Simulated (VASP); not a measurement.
# Gap, carriers and strain in ZnS (F-43m), part 4 of 7

The runs below take ZnS at its given cell and follow the band edges through several levels. The start is a cell from a database of measured crystal structures.

VASP 6.6.1, plane waves and PAW; the level of theory is named at each step.

So far, least gap on mesh and path (eV): step 3 (bands on a dense mesh, PBEsol) 1.98; step 5 (bands with spin-orbit coupling, PBEsol, spin-orbit coupling) 1.96.

The database entry behind the starting cell differs from later determinations by our own check (about 0.1 % short), so it need not match the best structure at ambient conditions.

## Step 7: Dielectric tensor, Born charges and zone-centre modes

This step: PBEsol; plane waves and PAW (Zn, S) (VASP 6.6.1).

Perturbation theory gives the screening, the Born charges and the zone-centre modes; it wants a tight threshold.

The input, INCAR:

```
SYSTEM = ZnS
PREC = Accurate
ENCUT = 400
EDIFF = 1E-08
NELM = 100
ISMEAR = 0
SIGMA = 0.02
LREAL = .FALSE.
ALGO = Normal
GGA = PS
NBANDS = 15
LORBIT = 11
LWAVE = .FALSE.
LCHARG = .FALSE.
KPAR = 4
IBRION = 8
LEPSILON = .TRUE.
```

The input, POSCAR:

```
ZnS
1.0
    0.0000000000      2.7020000000      2.7020000000
    2.7020000000      0.0000000000      2.7020000000
    2.7020000000      2.7020000000      0.0000000000
Zn S
1 1
Direct
    0.7500000000      0.7500000000      0.7500000000
    0.0000000000      0.0000000000      0.0000000000
```

The input, KPOINTS:

```
Automatic mesh
0
Gamma
12 12 12
0 0 0
```

Potentials, in the order of the species: Zn and S (PBE family, release 64).

Command:

```console
> mpirun -np 4 vasp_std
```

Log:

```text
[... set-up lines as in an earlier step ...]
 entering main loop
       N       E                     dE             d eps       ncg     rms          rms(c)
DAV:   1     0.717823549068E+02    0.71782E+02   -0.73389E+03  2160   0.117E+03
DAV:   2    -0.350871528552E+01   -0.75291E+02   -0.70528E+02  2419   0.232E+02
DAV:   3    -0.794210572966E+01   -0.44334E+01   -0.44135E+01  2671   0.571E+01
DAV:   4    -0.798587981357E+01   -0.43774E-01   -0.43757E-01  2594   0.590E+00
DAV:   5    -0.798640374352E+01   -0.52393E-03   -0.52392E-03  2734   0.622E-01    0.664E+00
DAV:   6    -0.760303938855E+01    0.38336E+00   -0.83597E-01  3131   0.343E+01    0.521E+00
DAV:   7    -0.758423130600E+01    0.18808E-01   -0.24502E-01  2489   0.506E+00    0.254E+00
DAV:   8    -0.758100355103E+01    0.32278E-02   -0.50765E-03  2999   0.887E-01    0.612E-01
DAV:   9    -0.758083327708E+01    0.17027E-03   -0.95098E-04  2559   0.277E-01    0.923E-02
DAV:  10    -0.758091970765E+01   -0.86431E-04   -0.15321E-04  2596   0.986E-02    0.304E-02
DAV:  11    -0.758091222964E+01    0.74780E-05   -0.25630E-05  2734   0.468E-02    0.674E-03
DAV:  12    -0.758091242938E+01   -0.19974E-06   -0.25645E-06  2538   0.216E-02    0.379E-03
DAV:  13    -0.758091239855E+01    0.30823E-07   -0.30278E-07  2447   0.471E-03    0.987E-04
DAV:  14    -0.758091239468E+01    0.38742E-08   -0.33019E-08  2982   0.424E-03
   1 F= -.75809124E+01 E0= -.75809124E+01  d E =-.282719E-33
 Linear response reoptimize wavefunctions to high precision
DAV:   1    -0.758091239463E+01    0.52069E-10   -0.14027E-08  2958   0.177E-03
DAV:   2    -0.758091239479E+01   -0.15962E-09   -0.13146E-09  1405   0.301E-04
DAV:   3    -0.758091239477E+01    0.16826E-10   -0.58912E-11  1227   0.640E-05
 Linear response G [H, r] |phi>, progress :
  Direction:   1
       N       E                     dE             d eps       ncg     rms
RMM:   1    -0.512336193020E+02   -0.51234E+02    0.10852E+02  3679   0.693E+01
RMM:   2    -0.506193974459E+02    0.61422E+00   -0.94042E+00  3745   0.249E+01
RMM:   3    -0.508077727552E+02   -0.18838E+00   -0.59261E-01  4053   0.575E+00
RMM:   4    -0.508149588982E+02   -0.71861E-02   -0.20139E-02  4134   0.113E+00
RMM:   5    -0.508151443727E+02   -0.18547E-03   -0.30716E-04  4244   0.260E-01
RMM:   6    -0.508153143632E+02   -0.16999E-03   -0.25607E-04  4250   0.685E-02
RMM:   7    -0.508152988614E+02    0.15502E-04    0.31456E-05  4303   0.198E-02
RMM:   8    -0.508153073328E+02   -0.84713E-05   -0.37928E-05  4330   0.652E-03
RMM:   9    -0.508153061047E+02    0.12280E-05   -0.17895E-05  3989   0.242E-03
RMM:  10    -0.508153055911E+02    0.51363E-06   -0.52277E-05  3268   0.126E-03
RMM:  11    -0.508153040976E+02    0.14935E-05   -0.55026E-06  2846   0.830E-04
RMM:  12    -0.508153042504E+02   -0.15283E-06   -0.48435E-05  2515   0.741E-04
RMM:  13    -0.508153045170E+02   -0.26659E-06   -0.29611E-05  2297   0.670E-04
RMM:  14    -0.508153042752E+02    0.24186E-06   -0.48186E-05  2136   0.684E-04
RMM:  15    -0.508153045394E+02   -0.26429E-06   -0.50283E-05  2015   0.670E-04
RMM:  16    -0.508153036399E+02    0.89956E-06   -0.48936E-05  1904   0.686E-04
 Linear response G [H, r] |phi>, progress :
  Direction:   2
       N       E                     dE             d eps       ncg     rms
RMM:   1    -0.522350108933E+02   -0.52235E+02    0.81090E+01  3684   0.676E+01
RMM:   2    -0.523750061744E+02   -0.14000E+00   -0.83878E+00  3704   0.236E+01
RMM:   3    -0.525056405687E+02   -0.13063E+00   -0.49101E-01  4018   0.525E+00
RMM:   4    -0.525111578806E+02   -0.55173E-02   -0.17278E-02  4153   0.105E+00
RMM:   5    -0.525113132795E+02   -0.15540E-03   -0.44571E-04  4215   0.248E-01
RMM:   6    -0.525114551005E+02   -0.14182E-03   -0.19714E-04  4235   0.648E-02
RMM:   7    -0.525114383381E+02    0.16762E-04    0.75119E-05  4264   0.188E-02
RMM:   8    -0.525114470176E+02   -0.86795E-05    0.52010E-06  4289   0.640E-03
RMM:   9    -0.525114449547E+02    0.20628E-05    0.31798E-05  3908   0.240E-03
RMM:  10    -0.525114459833E+02   -0.10285E-05    0.47348E-05  3242   0.126E-03
RMM:  11    -0.525114473769E+02   -0.13936E-05    0.21077E-05  2788   0.779E-04
RMM:  12    -0.525114478109E+02   -0.43404E-06    0.30274E-05  2460   0.685E-04
RMM:  13    -0.525114475065E+02    0.30440E-06    0.28372E-05  2290   0.600E-04
RMM:  14    -0.525114478140E+02   -0.30746E-06    0.19208E-05  2158   0.614E-04
RMM:  15    -0.525114472038E+02    0.61013E-06    0.30189E-05  1986   0.594E-04
RMM:  16    -0.525114480088E+02   -0.80498E-06    0.12107E-05  1891   0.603E-04
 Linear response G [H, r] |phi>, progress :
  Direction:   3
       N       E                     dE             d eps       ncg     rms
RMM:   1    -0.383349542165E+02   -0.38335E+02    0.24755E+02  3470   0.754E+01
RMM:   2    -0.416370262762E+02   -0.33021E+01   -0.94713E+00  3797   0.249E+01
RMM:   3    -0.418603802384E+02   -0.22335E+00   -0.64171E-01  3976   0.590E+00
RMM:   4    -0.418638788009E+02   -0.34986E-02   -0.11195E-02  4052   0.124E+00
RMM:   5    -0.418654326152E+02   -0.15538E-02   -0.28333E-03  4214   0.307E-01
RMM:   6    -0.418654498735E+02   -0.17258E-04   -0.53768E-05  4215   0.845E-02
RMM:   7    -0.418654662230E+02   -0.16349E-04   -0.34642E-05  4278   0.243E-02
RMM:   8    -0.418654667844E+02   -0.56143E-06   -0.62260E-06  4269   0.766E-03
RMM:   9    -0.418654667449E+02    0.39448E-07   -0.64853E-05  3840   0.267E-03
RMM:  10    -0.418654668201E+02   -0.75129E-07   -0.72535E-05  3138   0.125E-03
RMM:  11    -0.418654665851E+02    0.23492E-06   -0.53766E-05  2885   0.850E-04
RMM:  12    -0.418654666390E+02   -0.53832E-07   -0.61094E-05  2593   0.667E-04
RMM:  13    -0.418654665047E+02    0.13431E-06   -0.26136E-05  2374   0.663E-04
RMM:  14    -0.418654665343E+02   -0.29626E-07   -0.64046E-05  2133   0.616E-04
RMM:  15    -0.418654665026E+02    0.31713E-07   -0.99686E-06  1933   0.642E-04
 Linear response to external field (no local field effect), progress :
  Direction:   1
       N       E                     dE             d eps       ncg     rms          rms(c)
RMM:   1    -0.654891746467E+00   -0.65489E+00   -0.25924E+00  2945   0.389E+00
RMM:   2    -0.688408518506E+00   -0.33517E-01   -0.15040E-02  3853   0.843E-01
RMM:   3    -0.688721319337E+00   -0.31280E-03   -0.46715E-04  3917   0.146E-01
RMM:   4    -0.688728990666E+00   -0.76713E-05   -0.37070E-05  3959   0.291E-02
RMM:   5    -0.688729329616E+00   -0.33895E-06   -0.40141E-06  3981   0.764E-03
RMM:   6    -0.688729403365E+00   -0.73749E-07   -0.83024E-07  3984   0.234E-03
RMM:   7    -0.688729408667E+00   -0.53024E-08   -0.65030E-08  3507   0.822E-04
 change of polarisation eV/A/(eV/A) component  1 :     1.377     0.622     0.149
[...]
dielectric tensor                  component  2 :     2.854     7.786    -1.091
 Linear response to external field (no local field effect), progress :
  Direction:   3
       N       E                     dE             d eps       ncg     rms          rms(c)
RMM:   1    -0.355768423404E+00   -0.35577E+00   -0.12454E+00  2946   0.343E+00
RMM:   2    -0.378693211794E+00   -0.22925E-01   -0.12985E-02  3934   0.743E-01
RMM:   3    -0.378942485393E+00   -0.24927E-03   -0.34589E-04  3841   0.126E-01
RMM:   4    -0.378947586013E+00   -0.51006E-05   -0.19856E-05  3892   0.215E-02
RMM:   5    -0.378947713744E+00   -0.12773E-06   -0.19007E-06  3991   0.500E-03
RMM:   6    -0.378947753860E+00   -0.40116E-07   -0.31774E-07  3912   0.136E-03
RMM:   7    -0.378947762913E+00   -0.90532E-08   -0.31324E-08  3341   0.446E-04
 change of polarisation eV/A/(eV/A) component  3 :     0.148    -0.238     0.758
 dielectric tensor                  component  3 :     0.681    -1.091     4.476
 Linear response to external field, progress :
  Direction:   1
       N       E                     dE             d eps       ncg     rms          rms(c)
RMM:   1    -0.570965343970E+00   -0.57097E+00   -0.22262E+00 11263   0.373E+00
RMM:   2    -0.602158863766E+00   -0.31194E-01   -0.14596E-02 15164   0.819E-01    0.144E+00
RMM:   3    -0.567899402807E+00    0.34259E-01   -0.27265E-02 14683   0.870E-01    0.755E-01
RMM:   4    -0.578245056167E+00   -0.10346E-01   -0.18851E-02 14962   0.736E-01    0.194E-01
RMM:   5    -0.588899121657E+00   -0.10654E-01   -0.10106E-03 14809   0.202E-01    0.479E-02
RMM:   6    -0.589871274534E+00   -0.97215E-03   -0.12363E-04 15115   0.682E-02    0.257E-02
RMM:   7    -0.590541735404E+00   -0.67046E-03   -0.18013E-05 14904   0.248E-02    0.217E-03
RMM:   8    -0.590570144632E+00   -0.28409E-04   -0.71917E-07 15613   0.486E-03    0.171E-03
RMM:   9    -0.590567781579E+00    0.23631E-05   -0.34429E-07 15611   0.172E-03    0.485E-04
RMM:  10    -0.590573173723E+00   -0.53921E-05    0.31305E-09 15284   0.401E-04    0.226E-04
RMM:  11    -0.590571477955E+00    0.16958E-05   -0.63841E-09 14391   0.235E-04    0.117E-05
RMM:  12    -0.590571376311E+00    0.10164E-06   -0.16728E-08 10484   0.633E-05    0.973E-06
 change of polarisation eV/A/(eV/A) component  1 :     1.107     0.216     0.132
 dielectric tensor                  component  1 :     6.079     0.993     0.608
 Linear response to external field, progress :
  Direction:   2
       N       E                     dE             d eps       ncg     rms          rms(c)
RMM:   1    -0.570970783206E+00   -0.57097E+00   -0.22262E+00 11265   0.373E+00
RMM:   2    -0.602160636286E+00   -0.31190E-01   -0.14606E-02 15165   0.819E-01    0.144E+00
RMM:   3    -0.567899324649E+00    0.34261E-01   -0.27268E-02 14693   0.870E-01    0.755E-01
RMM:   4    -0.578248594381E+00   -0.10349E-01   -0.18888E-02 14961   0.736E-01    0.194E-01
RMM:   5    -0.588902798256E+00   -0.10654E-01   -0.10518E-03 14818   0.202E-01    0.479E-02
RMM:   6    -0.589872934950E+00   -0.97014E-03   -0.13790E-04 15117   0.680E-02    0.257E-02
RMM:   7    -0.590542104198E+00   -0.66917E-03   -0.22640E-05 14896   0.247E-02    0.217E-03
RMM:   8    -0.590569977238E+00   -0.27873E-04   -0.10309E-06 15616   0.485E-03    0.170E-03
RMM:   9    -0.590567670869E+00    0.23064E-05   -0.40343E-07 15619   0.171E-03    0.484E-04
RMM:  10    -0.590573059107E+00   -0.53882E-05   -0.26802E-08 15283   0.400E-04    0.225E-04
RMM:  11    -0.590571321853E+00    0.17373E-05    0.47760E-09 14397   0.235E-04    0.119E-05
RMM:  12    -0.590571219614E+00    0.10224E-06    0.39031E-08 10448   0.633E-05    0.964E-06
 change of polarisation eV/A/(eV/A) component  2 :     0.180     1.107     0.117
 dielectric tensor                  component  2 :     0.826     6.079     0.537
 Linear response to external field, progress :
  Direction:   3
       N       E                     dE             d eps       ncg     rms          rms(c)
RMM:   1    -0.570986662797E+00   -0.57099E+00   -0.22264E+00 11265   0.373E+00
RMM:   2    -0.602165460214E+00   -0.31179E-01   -0.14643E-02 15164   0.819E-01    0.144E+00
RMM:   3    -0.567900343687E+00    0.34265E-01   -0.27236E-02 14680   0.869E-01    0.755E-01
RMM:   4    -0.578251456259E+00   -0.10351E-01   -0.18900E-02 14958   0.736E-01    0.194E-01
RMM:   5    -0.588904224803E+00   -0.10653E-01   -0.10538E-03 14810   0.202E-01    0.479E-02
RMM:   6    -0.589872471169E+00   -0.96825E-03   -0.13849E-04 15110   0.682E-02    0.257E-02
RMM:   7    -0.590542108859E+00   -0.66964E-03   -0.22724E-05 14900   0.248E-02    0.217E-03
RMM:   8    -0.590570109669E+00   -0.28001E-04   -0.10447E-06 15615   0.487E-03    0.171E-03
RMM:   9    -0.590567711062E+00    0.23986E-05   -0.41965E-07 15611   0.172E-03    0.485E-04
RMM:  10    -0.590573130461E+00   -0.54194E-05   -0.44625E-08 15297   0.401E-04    0.225E-04
RMM:  11    -0.590571393056E+00    0.17374E-05   -0.14167E-08 14396   0.236E-04    0.119E-05
RMM:  12    -0.590571299354E+00    0.93702E-07    0.17583E-08 10485   0.630E-05    0.964E-06
 change of polarisation eV/A/(eV/A) component  3 :     0.149     0.200     1.107
 dielectric tensor                  component  3 :     0.683     0.918     6.079
 Linear response DOF=           2
 Linear response progress:
  Degree of freedom:   1/  2
       N       E                     dE             d eps       ncg     rms          rms(c)
RMM:   1    -0.211549552362E+00   -0.21155E+00   -0.71909E-03 11875   0.205E+00
RMM:   2    -0.209686229748E+00    0.18633E-02   -0.28367E-03 13486   0.424E-01    0.112E-01
RMM:   3    -0.209399977706E+00    0.28625E-03   -0.49067E-05 15915   0.612E-02    0.658E-02
RMM:   4    -0.209011280489E+00    0.38870E-03   -0.10104E-05 15720   0.250E-02    0.281E-03
RMM:   5    -0.209002338287E+00    0.89422E-05    0.34923E-07 16464   0.362E-03    0.126E-03
RMM:   6    -0.209004444564E+00   -0.21063E-05   -0.87737E-08 15998   0.161E-03    0.356E-04
RMM:   7    -0.209004419608E+00    0.24956E-07    0.33903E-08 16377   0.433E-04    0.868E-05
RMM:   8    -0.209004273230E+00    0.14638E-06    0.20700E-09 16490   0.154E-04    0.284E-05
RMM:   9    -0.209004128140E+00    0.14509E-06    0.40079E-09 16364   0.571E-05    0.462E-06
RMM:  10    -0.209004145674E+00   -0.17534E-07    0.12765E-09 16894   0.150E-05    0.289E-06
RMM:  11    -0.209004163902E+00   -0.18228E-07    0.38866E-10 15537   0.842E-06    0.608E-07
RMM:  12    -0.209004165346E+00   -0.14438E-08    0.31067E-10 13329   0.449E-06    0.185E-07
 first order change of Fermi-energy  -0.52700E-04
 force on displaced ion       1 direction 1 :  -5.650  -0.000  -0.000
 Born effective charge ion    1 direction 1 :   1.991   0.000   0.000
 Linear response progress:
  Degree of freedom:   2/  2
       N       E                     dE             d eps       ncg     rms          rms(c)
RMM:   1    -0.106328659863E+00   -0.10633E+00    0.49085E-02 20898   0.222E+00
RMM:   2    -0.104007981896E+00    0.23207E-02   -0.47993E-03 13586   0.636E-01    0.161E-01
RMM:   3    -0.104366806351E+00   -0.35882E-03   -0.28851E-04 14542   0.134E-01    0.793E-02
RMM:   4    -0.104743594086E+00   -0.37679E-03   -0.38889E-05 14832   0.481E-02    0.159E-02
RMM:   5    -0.104769972555E+00   -0.26378E-04   -0.13394E-06 15370   0.121E-02    0.921E-03
RMM:   6    -0.104755439847E+00    0.14533E-04    0.36331E-07 14954   0.351E-03    0.437E-03
RMM:   7    -0.104758822093E+00   -0.33822E-05   -0.14670E-07 14777   0.124E-03    0.387E-04
RMM:   8    -0.104758915543E+00   -0.93449E-07    0.16529E-08 15646   0.276E-04    0.591E-05
RMM:   9    -0.104758416582E+00    0.49896E-06   -0.36411E-09 14904   0.104E-04    0.294E-05
RMM:  10    -0.104758641038E+00   -0.22446E-06    0.38920E-09 15379   0.355E-05    0.107E-05
RMM:  11    -0.104758670511E+00   -0.29473E-07   -0.17474E-09 15542   0.154E-05    0.619E-06
RMM:  12    -0.104758663665E+00    0.68455E-08   -0.86390E-10 12926   0.558E-06    0.482E-07
 first order change of Fermi-energy   0.30718E-03
 force on displaced ion       2 direction 1 :  -5.644   0.000   0.000
 Born effective charge ion    2 direction 1 :  -1.992   0.000   0.000
 Born effective charges drift removed
 Linear response finished
```

Wall time 5.4 min (4 MPI ranks of Intel Xeon Platinum 8259CL at 2.50GHz (Skylake/Cascade Lake), shared host); peak memory 1.5 GiB; 21 min of CPU time.

Parts of OUTCAR (step 7):

```text
   k-points           NKPTS =     72   k-points in BZ     NKDIM =     72   number of bands    NBANDS=     15

   NELECT =      18.0000    total number of electrons

  Total       -0.4989595     -0.4989595     -0.4989595      0.0000000     -0.0000000     -0.0000000
  in kB      -20.2623504    -20.2623504    -20.2623504      0.0000000     -0.0000000     -0.0000000
  external PRESSURE =     -20.2623504 kB  Pullay stress =       0.0000000 kB

 MACROSCOPIC STATIC DIELECTRIC TENSOR (including local field effects in DFT)
 ------------------------------------------------------
           6.079340    -0.000000    -0.000000
          -0.000000     6.079340     0.000000
          -0.000000     0.000000     6.079340
 ------------------------------------------------------

 PIEZOELECTRIC TENSOR (including local field effects)  for field in x, y, z        (C/m^2)
          XX          YY          ZZ          XY          YZ          ZX
  --------------------------------------------------------------------------------
  x    -0.00000    -0.00000    -0.00000     0.00000    -0.67711     0.00000
  y     0.00000     0.00000     0.00000     0.00000     0.00000    -0.67711
  z     0.00000     0.00000    -0.00000    -0.67711     0.00000     0.00000

 BORN EFFECTIVE CHARGES (including local field effects) (in |e|, cummulative output)
 ---------------------------------------------------------------------------------
 ion    1
    1     1.99119    -0.00000    -0.00000
    2    -0.00000     1.99119     0.00000
    3     0.00000     0.00000     1.99119
 ion    2
    1    -1.99119     0.00000     0.00000
    2     0.00000    -1.99119    -0.00000
    3     0.00000     0.00000    -1.99119

 Eigenvectors and eigenvalues of the dynamical matrix
 ----------------------------------------------------

   1 f  =    8.008461 THz    50.318646 2PiTHz  267.133512 cm-1    33.120319 meV
             X         Y         Z           dx          dy          dz
      4.053000  4.053000  4.053000    -0.573825    0.000000    0.000000
      0.000000  0.000000  0.000000     0.818978    0.000000    0.000000

   2 f  =    8.008461 THz    50.318646 2PiTHz  267.133512 cm-1    33.120319 meV
             X         Y         Z           dx          dy          dz
      4.053000  4.053000  4.053000     0.000000    0.573825    0.000000
      0.000000  0.000000  0.000000     0.000000   -0.818978    0.000000

   3 f  =    8.008461 THz    50.318646 2PiTHz  267.133512 cm-1    33.120319 meV
             X         Y         Z           dx          dy          dz
      4.053000  4.053000  4.053000     0.000000    0.000000   -0.573825
      0.000000  0.000000  0.000000     0.000000    0.000000    0.818978

   4 f/i=    0.002084 THz     0.013091 2PiTHz    0.069500 cm-1     0.008617 meV
             X         Y         Z           dx          dy          dz
      4.053000  4.053000  4.053000     0.000000    0.606852   -0.549960
      0.000000  0.000000  0.000000     0.000000    0.425196   -0.385335

   5 f/i=    0.002084 THz     0.013091 2PiTHz    0.069500 cm-1     0.008617 meV
             X         Y         Z           dx          dy          dz
      4.053000  4.053000  4.053000    -0.818978    0.000000    0.000000
      0.000000  0.000000  0.000000    -0.573825    0.000000    0.000000

   6 f/i=    0.002084 THz     0.013091 2PiTHz    0.069500 cm-1     0.008617 meV
             X         Y         Z           dx          dy          dz
      4.053000  4.053000  4.053000     0.000000   -0.549960   -0.606852
      0.000000  0.000000  0.000000     0.000000   -0.385335   -0.425196

 MACROSCOPIC STATIC DIELECTRIC TENSOR IONIC CONTRIBUTION
 ------------------------------------------------------
           3.220162    -0.000000    -0.000000
          -0.000000     3.220162     0.000000
          -0.000000     0.000000     3.220162
 ------------------------------------------------------

 ELASTIC MODULI CONTR FROM IONIC RELAXATION (kBar)
 Direction    XX          YY          ZZ          XY          YZ          ZX
 --------------------------------------------------------------------------------
 XX          -0.0000      0.0000      0.0000      0.0000      0.0000      0.0000
 YY           0.0000     -0.0000      0.0000      0.0000      0.0000      0.0000
 ZZ           0.0000      0.0000     -0.0000      0.0000      0.0000      0.0000
 XY           0.0000      0.0000      0.0000   -181.9491      0.0000      0.0000
 YZ           0.0000      0.0000      0.0000      0.0000   -181.9491      0.0000
 ZX           0.0000      0.0000      0.0000      0.0000      0.0000   -181.9491
 --------------------------------------------------------------------------------

 PIEZOELECTRIC TENSOR IONIC CONTR  for field in x, y, z        (C/m^2)
          XX          YY          ZZ          XY          YZ          ZX
  --------------------------------------------------------------------------------
  x    -0.00000     0.00000     0.00000    -0.00000     0.72025    -0.00000
  y     0.00000    -0.00000    -0.00000     0.00000    -0.00000     0.72025
  z     0.00000     0.00000    -0.00000     0.72025     0.00000     0.00000

[... 8 parts as in an earlier step ...]

[... 3 further parts left out ...]
```

Energies printed during the response cycles are not total energies of the cell. The dielectric response converges more slowly with the mesh than energies do, so tensor and charges may still move on a finer one.

This step gave:

```
bands                          : 15
irreducible k-points           : 72
pressure of the cell           : -2.026 GPa
largest force of the cell      : 0 eV/Å
Fermi energy                   : 2.177 eV
gap on the k-mesh              : 1.976 eV
least direct gap on the k-mesh : 1.976 eV
```

Electronic dielectric tensor with local fields:

```
6.08 0.00 0.00
0.00 6.08 0.00
0.00 0.00 6.08
```

Ionic part of the static dielectric tensor:

```
3.22 0.00 0.00
0.00 3.22 0.00
0.00 0.00 3.22
```

Born effective charge (e), principal values of the symmetric part by kind of site:

```tsv
atom	atoms with these values	low	middle	high	mean
Zn1	1	1.99	1.99	1.99	1.99
S2	1	-1.99	-1.99	-1.99	-1.99
```

In full for S2:

```
-1.99  0.00  0.00
 0.00 -1.99  0.00
 0.00  0.00 -1.99
```

Lines of the infrared spectrum (strongest = 100):

```tsv
position (cm⁻¹)	lines merged	squared mode dipole, relative
267	3	100
```

(Continued in part 5 of 7.)

[Lines on the potential files, build, host, timing and source positions are cut from VASP's logs without a mark.]

[Logs are printed without paths, hosts, clocks, repeated set-up lines and the standing remarks that a program may print on its own settings, such as how far it seeks lower states.]

[Hosts, paths, dates, database ids (printed as entryN), source tags and the programs' standing remarks are cut or masked in the printed files.]

[In band tables of VASP the shares of atoms and orbitals are scaled to a sum of 1 inside the atoms' spheres.]
